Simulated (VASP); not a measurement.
# Hf7NbO16 (a cell with a defect) in VASP: notebook

The runs below take Hf7NbO16 (a cell with a defect) through single point, with r2SCAN, PBE.

Program: VASP 6.6.1. These are calculated values, not measurements. Logs are shortened: lines on timing, memory, paths and dates and some standing lists are left out, and cuts for length are marked.

### 1 The cell of the first run

The cell holds a defect, 24 atoms: a = 7.471 Å, b = 6.784 Å, c = 7.336 Å, α = 63.75°, β = 65.72°, γ = 61.72°.

### 2 Single point, r2SCAN

Input file POSCAR:

```
Hf7NbO16
1.0
   -0.8929106187      5.2124939765      5.2775973300
    4.2687115496      0.0000000000      5.2725637241
    5.1616221682      5.2124939765     -0.0050336059
Hf Nb O
7 1 16
Direct
    0.4473488039      0.2644136947      0.0106731719
    0.9502178653      0.7632736986      0.5126456416
    0.0111263064      0.7796712959      0.9457309489
    0.5114851947      0.2764028073      0.4487170048
    0.0604326284      0.2264390909      0.4899845437
    0.5568699676      0.7380178858      0.9859882492
    0.9915369389      0.2189546871      0.0565312005
    0.5001823650      0.7142297186      0.5544875213
    0.1369139653      0.8394835408      0.6071102293
    0.6233532150      0.3503431126      0.1158459828
    0.1143821906      0.4158251240      0.1350539679
    0.6104267329      0.9117490138      0.6337257033
    0.3740333880      0.6629737417      0.8773142001
    0.8649214283      0.1601258679      0.3945054234
    0.3974036382      0.0645977083      0.3779876019
    0.8914142537      0.5815667011      0.8694541296
    0.3045786721      0.0320015823      0.0408978140
    0.7922122023      0.5311754416      0.5458346307
    0.0409203244      0.1232718586      0.8040035161
    0.5401998030      0.6314656914      0.3139223467
    0.1978687277      0.4632762873      0.4590676229
    0.6981027177      0.9696230913      0.9555739280
    0.4535525738      0.3893987538      0.6954853301
    0.9550475849      0.8778348123      0.2001294000
```

Input file INCAR.step1:

```
SYSTEM = Hf7NbO16
PREC = Accurate
ENCUT = 580
ISMEAR = -1
SIGMA = 0.01
LREAL = .FALSE.
LASPH = .TRUE.
NELM = 120
NELECT = 178.0
NBANDS = 108
GGA = PE
ALGO = Normal
EDIFF = 1E-5
LWAVE = .TRUE.
LCHARG = .FALSE.
GGA_COMPAT = .FALSE.
```

Input file INCAR.step2:

```
SYSTEM = Hf7NbO16
PREC = Accurate
ENCUT = 580
EDIFF = 1E-6
ISMEAR = -1
SIGMA = 0.01
LREAL = .FALSE.
LASPH = .TRUE.
NELM = 120
ALGO = Normal
ISIF = 2
LWAVE = .FALSE.
LCHARG = .FALSE.
METAGGA = R2SCAN
LMIXTAU = .TRUE.
NELECT = 178.0
NBANDS = 108
ISTART = 1
GGA_COMPAT = .FALSE.
```

Input file KPOINTS:

```
Automatic mesh
0
Gamma
  1 1 1
  0.25 0.25 0.25
```

Potentials or basis: VASP PAW PBE potentials, release 64 (Hf_pv, Nb_sv, O).

Run with:

```
cat potpaw_PBE.64/Hf_pv/POTCAR potpaw_PBE.64/Nb_sv/POTCAR potpaw_PBE.64/O/POTCAR > POTCAR
cp INCAR.step1 INCAR
mpirun -np 1 vasp_std > vasp.out
cp INCAR.step2 INCAR
mpirun -np 1 vasp_std > vasp.out
```

OUTCAR:

```text
SYSTEM = Hf7NbO16
   PREC = Accurate
   ENCUT = 580
   EDIFF = 1E-6
   ISMEAR = -1
   LREAL = .FALSE.
   LASPH = .TRUE.
   NELM = 120
   ISIF = 2
   METAGGA = R2SCAN
   NELECT = 178.0
   ISTART = 1

 ion  position               nearest neighbor table
   1  0.447  0.264  0.011-  22 2.05  23 2.07  11 2.15  10 2.15  17 2.18  13 2.29  15 2.38   6 3.34
                             8 3.42   7 3.43   3 3.48   4 3.48   5 3.51   6 3.59
   2  0.950  0.763  0.513-  24 2.06  21 2.06   9 2.12  12 2.18  18 2.26  14 2.27  16 2.30   5 3.40
                             8 3.41   7 3.43   3 3.44   4 3.48   6 3.50   5 3.53
   3  0.011  0.780  0.946-  22 2.05  24 2.07  11 2.16  19 2.17   9 2.18  16 2.27  13 2.33   7 3.35
                             5 3.40   6 3.42   2 3.44   1 3.48   7 3.58
   4  0.511  0.276  0.449-  21 2.06  23 2.08  10 2.13  12 2.15  20 2.24  14 2.28  15 2.29   8 3.34
                             5 3.42   2 3.48   1 3.48   6 3.48   7 3.53
   5  0.060  0.226  0.490-  19 2.05  14 2.14  18 2.15  15 2.17  21 2.18   9 2.22  11 2.29   2 3.40
                             3 3.40   4 3.42   7 3.45   1 3.51   2 3.53
   6  0.557  0.738  0.986-  17 2.05  20 2.15  16 2.15  13 2.16  22 2.17  10 2.24  12 2.26   1 3.34
                             3 3.42   8 3.44   4 3.48   7 3.49   2 3.50   1 3.59
   7  0.992  0.219  0.057-  17 2.05  19 2.06  16 2.15  24 2.18  14 2.18  11 2.29  10 2.36   3 3.35
                             2 3.43   1 3.43   5 3.45   6 3.49   4 3.53   3 3.58
   8  0.500  0.714  0.554-  18 1.92  20 1.95  15 2.07  13 2.09  23 2.11  12 2.22   9 2.34   4 3.34
                             2 3.41   1 3.42   6 3.44
   9  0.137  0.839  0.607-   2 2.12   3 2.18   5 2.22   8 2.34
  10  0.623  0.350  0.116-   4 2.13   1 2.15   6 2.24   7 2.36
  11  0.114  0.416  0.135-   1 2.15   3 2.16   7 2.29   5 2.29
  12  0.610  0.912  0.634-   4 2.15   2 2.18   8 2.22   6 2.26
  13  0.374  0.663  0.877-   8 2.09   6 2.16   1 2.29   3 2.33
  14  0.865  0.160  0.395-   5 2.14   7 2.18   2 2.27   4 2.28
  15  0.397  0.065  0.378-   8 2.07   5 2.17   4 2.29   1 2.38
  16  0.891  0.582  0.869-   7 2.15   6 2.15   3 2.27   2 2.30
  17  0.305  0.032  0.041-   7 2.05   6 2.05   1 2.18
  18  0.792  0.531  0.546-   8 1.92   5 2.15   2 2.26
  19  0.041  0.123  0.804-   5 2.05   7 2.06   3 2.17
  20  0.540  0.631  0.314-   8 1.95   6 2.15   4 2.24
  21  0.198  0.463  0.459-   4 2.06   2 2.06   5 2.18
  22  0.698  0.970  0.956-   1 2.05   3 2.05   6 2.17
  23  0.454  0.389  0.695-   1 2.07   4 2.08   8 2.11
  24  0.955  0.878  0.200-   2 2.06   3 2.07   7 2.18

  LATTYP: Found a base centered monoclinic cell.
 ALAT       =    10.3232492453
 B/A-ratio  =     1.0098552990
 C/A-ratio  =     0.6571515134
 COS(beta)  =    -0.6284796799

  Lattice vectors:

 A1 = (  -5.1616221683,   5.2124939765,   0.0050336059)
 A2 = (  -5.1616221682,  -5.2124939765,   0.0050336059)
 A3 = (   4.2687115496,   0.0000000000,   5.2725637241)

Analysis of symmetry for initial positions (statically):
=====================================================================
 Subroutine PRICEL returns:
 Original cell was already a primitive cell.

 Routine SETGRP: Setting up the symmetry group for a
 base centered monoclinic supercell.

 Subroutine GETGRP returns: Found  1 space group operations
 (whereof  1 operations were pure point group operations)
 out of a pool of  4 trial point group operations.

The static configuration has the point symmetry C_1 .

Analysis of symmetry for dynamics (positions and initial velocities):
=====================================================================
 Subroutine PRICEL returns:
 Original cell was already a primitive cell.

 Routine SETGRP: Setting up the symmetry group for a
 base centered monoclinic supercell.

 Subroutine GETGRP returns: Found  1 space group operations
 (whereof  1 operations were pure point group operations)
 out of a pool of  4 trial point group operations.

The dynamic configuration has the point symmetry C_1 .

 Subroutine INISYM returns: Found  1 space group operations
[... 43 lines left out ...]
   IALGO  =     38    algorithm
   IMIX   =      4    mixing-type and parameters
     AMIX     =   0.40;   BMIX     =  1.00
     AMIX_MAG =   1.60;   BMIX_MAG =  1.00
  volume/ion in A,a.u.               =      11.83        79.84
  Fermi-wavevector in a.u.,A,eV,Ry     =   1.401112  2.647717 26.709781  1.963114
  Thomas-Fermi vector in A             =   2.524005
   LORBIT       =      0    0 simple, 1 ext, 2 COOP (PROOUT), +10 PAW based schemes
   METAGGA = R2SCAN    functional components
   LHFCALC =     F    Hartree Fock is set to
   AEXX    =    0.0000 exact exchange contribution
   IVDW    =     0    specifies the selected vdW correction
   LEPSILON=     F    determine dielectric tensor
   LRPA    =     F    only Hartree local field effects (RPA)
 non-spin polarized calculation
  energy-cutoff  :      580.00
  volume of cell :      283.94
 maximum number of plane-waves:      9010
 NGX is ok and might be reduce to    60
   NGX = 29   NGY = 27   NGZ = 29

 number of electron     177.9999997 magnetization

 Free energy of the ion-electron system (eV)
  ---------------------------------------------------
  ext. energy  EPLUGINS =         0.00000000
  ---------------------------------------------------
  free energy    TOTEN  =      -532.04616777 eV

  energy without entropy =     -532.04616777  energy(sigma->0) =     -532.04616777

 E-fermi :   3.0486     XC(G=0): -11.9662

 val. band max:        2.7129256375   @ k =   0.0000  -0.2500  -0.0000
 cond. band min:       6.3644308142   @ k =   0.2500   0.2500   0.2500
 fundamental gap:      3.6515051766
 Fermi energy:         3.0485513345

 k-point     1 :       0.2500    0.2500    0.2500
  band No.  band energies     occupation
      1     -54.0834      2.00000
      2     -29.4925      2.00000
      3     -29.4317      2.00000
      4     -29.3821      2.00000
      5     -27.6767      2.00000
      6     -27.6574      2.00000
[... 93 lines left out ...]
    100       8.8702      0.00000
    101       9.0377      0.00000

 k-point     2 :       0.0000   -0.2500   -0.0000
  band No.  band energies     occupation
      1     -54.0834      2.00000
      2     -29.4914      2.00000
      3     -29.4337      2.00000
      4     -29.3813      2.00000
      5     -27.6726      2.00000
      6     -27.6572      2.00000
[... 93 lines left out ...]
    100       8.8406      0.00000
    101       8.9544      0.00000
 [bands above 101 left out]

------------------------ aborting loop because EDIFF is reached ----------------------------------------

  FORCE on cell =-STRESS in cart. coord.  units (eV):
  Direction    XX          YY          ZZ          XY          YZ          ZX
  --------------------------------------------------------------------------------------
  -------------------------------------------------------------------------------------
  Total      -29.9121063    -25.7849809    -31.0638144      0.3768721      1.1630797     -0.4991370
  in kB     -168.7839765   -145.4959935   -175.2826792      2.1265625      6.5628682     -2.8164624
  external PRESSURE =    -163.1875498 kB  Pullay stress =       0.0000000 kB

 VOLUME and BASIS-vectors are now :
 -----------------------------------------------------------------------------
  energy-cutoff  :      580.00
  volume of cell :      283.94
      direct lattice vectors                 reciprocal lattice vectors
    -0.892910619  5.212493977  5.277597330    -0.096792351  0.095923372  0.078363895
     4.268711550  0.000000000  5.272563724     0.096977163 -0.095923372  0.111147536
     5.161622168  5.212493977 -0.005033606     0.096792351  0.095923372 -0.078363895

 POSITION                                       TOTAL-FORCE (eV/Angst)
 -----------------------------------------------------------------------------------
      0.78435      2.38744      3.75501        -0.155700     -0.140973     -0.036319
      5.05582      7.62517      9.03670        -0.132251     -0.081756      0.041651
      8.19976      4.98761      4.16483         0.166086      0.047266      0.170242
      3.03928      5.00505      4.15451         0.104547      0.011334      0.177470
      3.44176      2.86905      1.51039         0.136682      0.146411     -0.025332
      7.74245      8.04214      6.82522         0.181552      0.073574      0.007423
[... 16 lines left out ...]
      4.84708      5.98935      4.44330        -0.149674      0.181619     -0.070905
      3.92744      6.02135      9.66779        -0.047327      0.120301      0.077277
 -----------------------------------------------------------------------------------
    total drift:                                0.000693     -0.006144     -0.000335

  FREE ENERGIE OF THE ION-ELECTRON SYSTEM (eV)
  ---------------------------------------------------
  free  energy   TOTEN  =      -532.0461677676 eV

  energy  without entropy=     -532.0461677676  energy(sigma->0) =     -532.04616777
```

Run time: 7.9 min. Hardware: 1 thread of Intel Xeon (Emerald Rapids), shared host; peak memory 0.53 GiB.

Results:

```yaml
Free_energy: -532.0462 eV
Largest_force: 0.255 eV/Å
```

Forces on the atoms (eV/Å):
```
Hf  -0.156 -0.141 -0.036
Hf  -0.132 -0.082  0.042
Hf   0.166  0.047  0.170
Hf   0.105  0.011  0.177
Hf   0.137  0.146 -0.025
Hf   0.182  0.074  0.007
Hf  -0.150 -0.068 -0.170
Nb  -0.028 -0.059 -0.108
O    0.158 -0.148 -0.134
O    0.160 -0.037 -0.118
O   -0.129  0.028 -0.018
O   -0.068  0.067  0.098
O   -0.033  0.104  0.033
O   -0.119  0.057  0.068
O    0.157 -0.099  0.091
O    0.105 -0.007  0.025
O    0.017  0.065  0.137
O    0.010  0.124  0.187
O   -0.013 -0.103 -0.078
O   -0.143 -0.183 -0.079
O   -0.013 -0.048 -0.147
O   -0.015 -0.051 -0.129
O   -0.150  0.182 -0.071
O   -0.047  0.120  0.077
```

Caveat: the k points lie up to 0.55 Å⁻¹ apart; the cell carries a net charge on a neutralising background, which shifts energy and pressure; the cell is charged against a uniform background, so pressure and absolute levels hang on convention; the PAW data sets were made with another functional, which shifts forces and pressure a little; spin-orbit coupling is left out, which moves the levels of the heavy elements.

### 3 Single point, PBE, collinear spin

Input file INCAR:

```
SYSTEM = Hf7NbO16
PREC     = Accurate       ! precision mode
ENCUT    = 520            ! plane-wave cutoff, eV
EDIFF    = 1E-6           ! SCF threshold, eV
ISMEAR   = -1             ! smearing method
SIGMA    = 0.01           ! smearing width, eV
LREAL    = .False.        ! projectors in reciprocal space
LASPH    = .True.         ! aspherical terms in the spheres
NELM     = 200            ! most SCF steps
ALGO     = Normal         ! electronic algorithm
ISIF     = 2              ! what is computed and relaxed
LWAVE    = .False.        ! write WAVECAR
LCHARG   = .False.        ! write CHGCAR
ISPIN    = 2              ! spin polarisation
MAGMOM   = 0.01 0 0 0 0.01 0.01 0 0.48 0 0 0 0 0 0 0.01 0 0 0 0 0.01 0 0 0 0 ! initial moments
LORBIT   = 11             ! projections on sites
NUPDOWN  = 1.0            ! fixed moment
LMAXMIX  = 4              ! l up to which the mixer works
GGA      = PE             ! functional
NBANDS   = 112            ! bands
GGA_COMPAT= .False.
```

Input file KPOINTS:

```
regular mesh
0
Gamma
  1 1 1
  0 0 0
```

Input file POSCAR:

```
Hf7NbO16
1.0
   -0.8929106187      5.2124939765      5.2775973300
    4.2687115496      0.0000000000      5.2725637241
    5.1616221682      5.2124939765     -0.0050336059
Hf Nb O
7 1 16
Direct
    0.4440282787      0.2644909537      0.0161926429
    0.9444575474      0.7639667282      0.5126247111
    0.0104877562      0.7799136750      0.9449222328
    0.5104532428      0.2776337528      0.4472662853
    0.0612003755      0.2270148238      0.4899139372
    0.5544740467      0.7377656206      0.9885807069
    0.9895525374      0.2205617270      0.0566683969
    0.4962917150      0.7104082712      0.5586780454
    0.1323877392      0.8405988764      0.6092925985
    0.6302516503      0.3448566436      0.1121178488
    0.1083061788      0.4173564205      0.1367264353
    0.6094199978      0.9152968043      0.6360623290
    0.3681645786      0.6587123672      0.8888304937
    0.8659982842      0.1595684842      0.3928718804
    0.3961679573      0.0761614489      0.3642306214
    0.8904898836      0.5822626174      0.8698468473
    0.3018923430      0.0346334083      0.0397660932
    0.7998565637      0.5294164912      0.5487847473
    0.0414304441      0.1223393645      0.8051434094
    0.5329730872      0.6300283481      0.3069890636
    0.1977472797      0.4634071611      0.4618954657
    0.6974433915      0.9686156503      0.9590162852
    0.4594902706      0.3797153649      0.6977928441
    0.9583957003      0.8762730773      0.1988668843
```

Potentials or basis: VASP PAW PBE potentials, release 64 (Hf_pv, Nb_sv, O).

Run with:

```
cat potpaw_PBE.64/Hf_pv/POTCAR potpaw_PBE.64/Nb_sv/POTCAR potpaw_PBE.64/O/POTCAR > POTCAR
mpirun -np 1 vasp_gam > vasp.out
```

It took 7.2 min on 1 thread of Intel Xeon 8481C, shared host; peak memory 0.49 GiB.

Results (log left out):

| Quantity | Value |
| --- | --- |
| Free energy | -239.9784 eV |
| Pressure | -4.0 GPa |
| Largest force | 0.378 eV/Å |
| Net moment | 1.00 μB per cell |
| Site moments | Hf +0.02, +0.01, +0.00 (each value once); Nb +0.73; O +0.00, -0.00 (each value once) μB |
| Valence electrons inside the program's atomic spheres | Hf 8.33, 8.32, 8.31, 8.34 (each value once); Nb 10.37; O 5.08, 5.09, 5.07, 5.11, 5.10 (each value once) |

Forces in eV/Å, atoms in the order of the input:
```
Hf   0.016 -0.096  0.034
Hf   0.024 -0.048  0.044
Hf  -0.090 -0.021  0.087
Hf  -0.096  0.056  0.090
Hf  -0.072  0.173 -0.084
Hf  -0.064  0.213 -0.151
Hf   0.058 -0.018 -0.052
Nb  -0.015  0.041 -0.157
O    0.305  0.012 -0.128
O    0.191  0.075 -0.093
O   -0.160  0.148  0.041
O   -0.160  0.068  0.102
O   -0.071 -0.029  0.090
O   -0.175 -0.083  0.082
O    0.267 -0.261  0.057
O    0.130 -0.110 -0.011
O    0.111  0.089 -0.144
O    0.040  0.201 -0.037
O   -0.084 -0.030  0.189
O   -0.182 -0.185  0.272
O   -0.063 -0.167  0.148
O   -0.093 -0.117  0.159
O    0.056  0.025 -0.296
O    0.125  0.065 -0.241
```

Stress tensor (GPa, compression positive):
```
-4.74  0.48  0.34
 0.48 -1.90  0.36
 0.34  0.36 -5.32
```

Caveat: the k points lie up to 1.11 Å⁻¹ apart, too coarse for converged energies, forces and pressures; spin-orbit coupling is left out, which moves the levels of the heavy elements; the total moment is fixed, so each spin has its own Fermi level and the state may be an excited one.

### 4 Single point, PBE

Input file INCAR:

```
SYSTEM = Hf7NbO16
ALGO = Normal ; EDIFF = 1E-6
ENCUT = 520 ; GGA = PE
GGA_COMPAT = .False. ; ISIF = 2
ISMEAR = 0 ; LASPH = .True.
LCHARG = .True. ; LELF = .True.
LREAL = .False. ; LVHAR = .True.
LWAVE = .False. ; NBANDS = 108
NELECT = 180.0 ; NELM = 120
PREC = Accurate ; SIGMA = 0.01
```

Input file KPOINTS:

```
Automatic mesh
0
Gamma
  1 1 1
  0.25 0.25 0.25
```

Input file POSCAR:

```
Hf7NbO16
1.0
   -0.8929106200      5.2124939800      5.2775973300
    4.2687115500      0.0000000000      5.2725637200
    5.1616221700      5.2124939800     -0.0050336100
Hf Nb O
7 1 16
Direct
    0.4413783308      0.2702406631      0.0147157537
    0.9364723870      0.7621924525      0.5093343728
    0.0104364375      0.7830610273      0.9397805466
    0.5137357496      0.2781971273      0.4468875290
    0.0726745722      0.2202075439      0.4850472081
    0.5558429842      0.7390113064      0.9881408440
    0.9902725153      0.2208982773      0.0541922949
    0.4947114417      0.7188576937      0.5551655593
    0.1338175640      0.8401078353      0.6045725903
    0.6326277551      0.3477137170      0.1093942615
    0.1025849428      0.4204999478      0.1386946057
    0.6074499609      0.9196933157      0.6494532486
    0.3690196973      0.6601433298      0.8854741590
    0.8659195356      0.1597849266      0.3882101532
    0.4088944986      0.0776752186      0.3450673760
    0.8915790297      0.5827100489      0.8668635516
    0.3026849757      0.0414803720      0.0342045530
    0.8041279310      0.5271120766      0.5482990159
    0.0342323928      0.1232402049      0.8075767671
    0.5216461669      0.6342888794      0.3086213815
    0.2000700929      0.4543603150      0.4674227096
    0.6969942513      0.9652318387      0.9650226698
    0.4694759252      0.3774818230      0.6946530820
    0.9782494985      0.8684790689      0.1914426583
```

Run with:

```
cat potpaw_PBE.64/Hf_pv/POTCAR potpaw_PBE.64/Nb_sv/POTCAR potpaw_PBE.64/O/POTCAR > POTCAR
mpirun -np 1 vasp_std > vasp.out
```

It took 5.1 min on 1 thread of Intel Xeon (Emerald Rapids), shared host; peak memory 0.42 GiB.

The run converged. Its results:

```yaml
Free_energy: -233.4736 eV
Largest_force: 0.424 eV/Å
```

Forces on the atoms (eV/Å):
```
Hf  -0.069 -0.070  0.157
Hf  -0.195  0.174 -0.038
Hf  -0.026  0.065  0.120
Hf   0.064 -0.054  0.148
Hf   0.312  0.166  0.003
Hf  -0.019  0.148 -0.132
Hf  -0.021 -0.025 -0.115
Nb   0.252 -0.023 -0.201
O    0.173 -0.222 -0.156
O    0.030  0.072  0.011
O   -0.206  0.024  0.099
O   -0.164 -0.193  0.085
O    0.235  0.068 -0.173
O   -0.109  0.071 -0.034
O    0.192 -0.084  0.146
O   -0.025  0.081  0.053
O    0.050 -0.005  0.067
O   -0.247  0.128  0.320
O   -0.043 -0.044 -0.035
O   -0.299 -0.118  0.028
O    0.078 -0.114 -0.086
O   -0.019 -0.064 -0.046
O   -0.101  0.015 -0.145
O    0.159  0.004 -0.076
```

Levels at points of the mesh, in eV from the Fermi level:
```tsv
k point	band 88	band 89	band 90	band 91	band 92	band 93
(0.25, 0.25, 0.25)	-4.31	-3.90	-0.24	0.13	0.61	0.82
```

Caveat: the k points lie up to 0.55 Å⁻¹ apart; the cell carries a net charge on a neutralising background, which shifts energy and pressure; the cell is charged against a uniform background, so pressure and absolute levels hang on convention; spin-orbit coupling is left out, which moves the levels of the heavy elements.
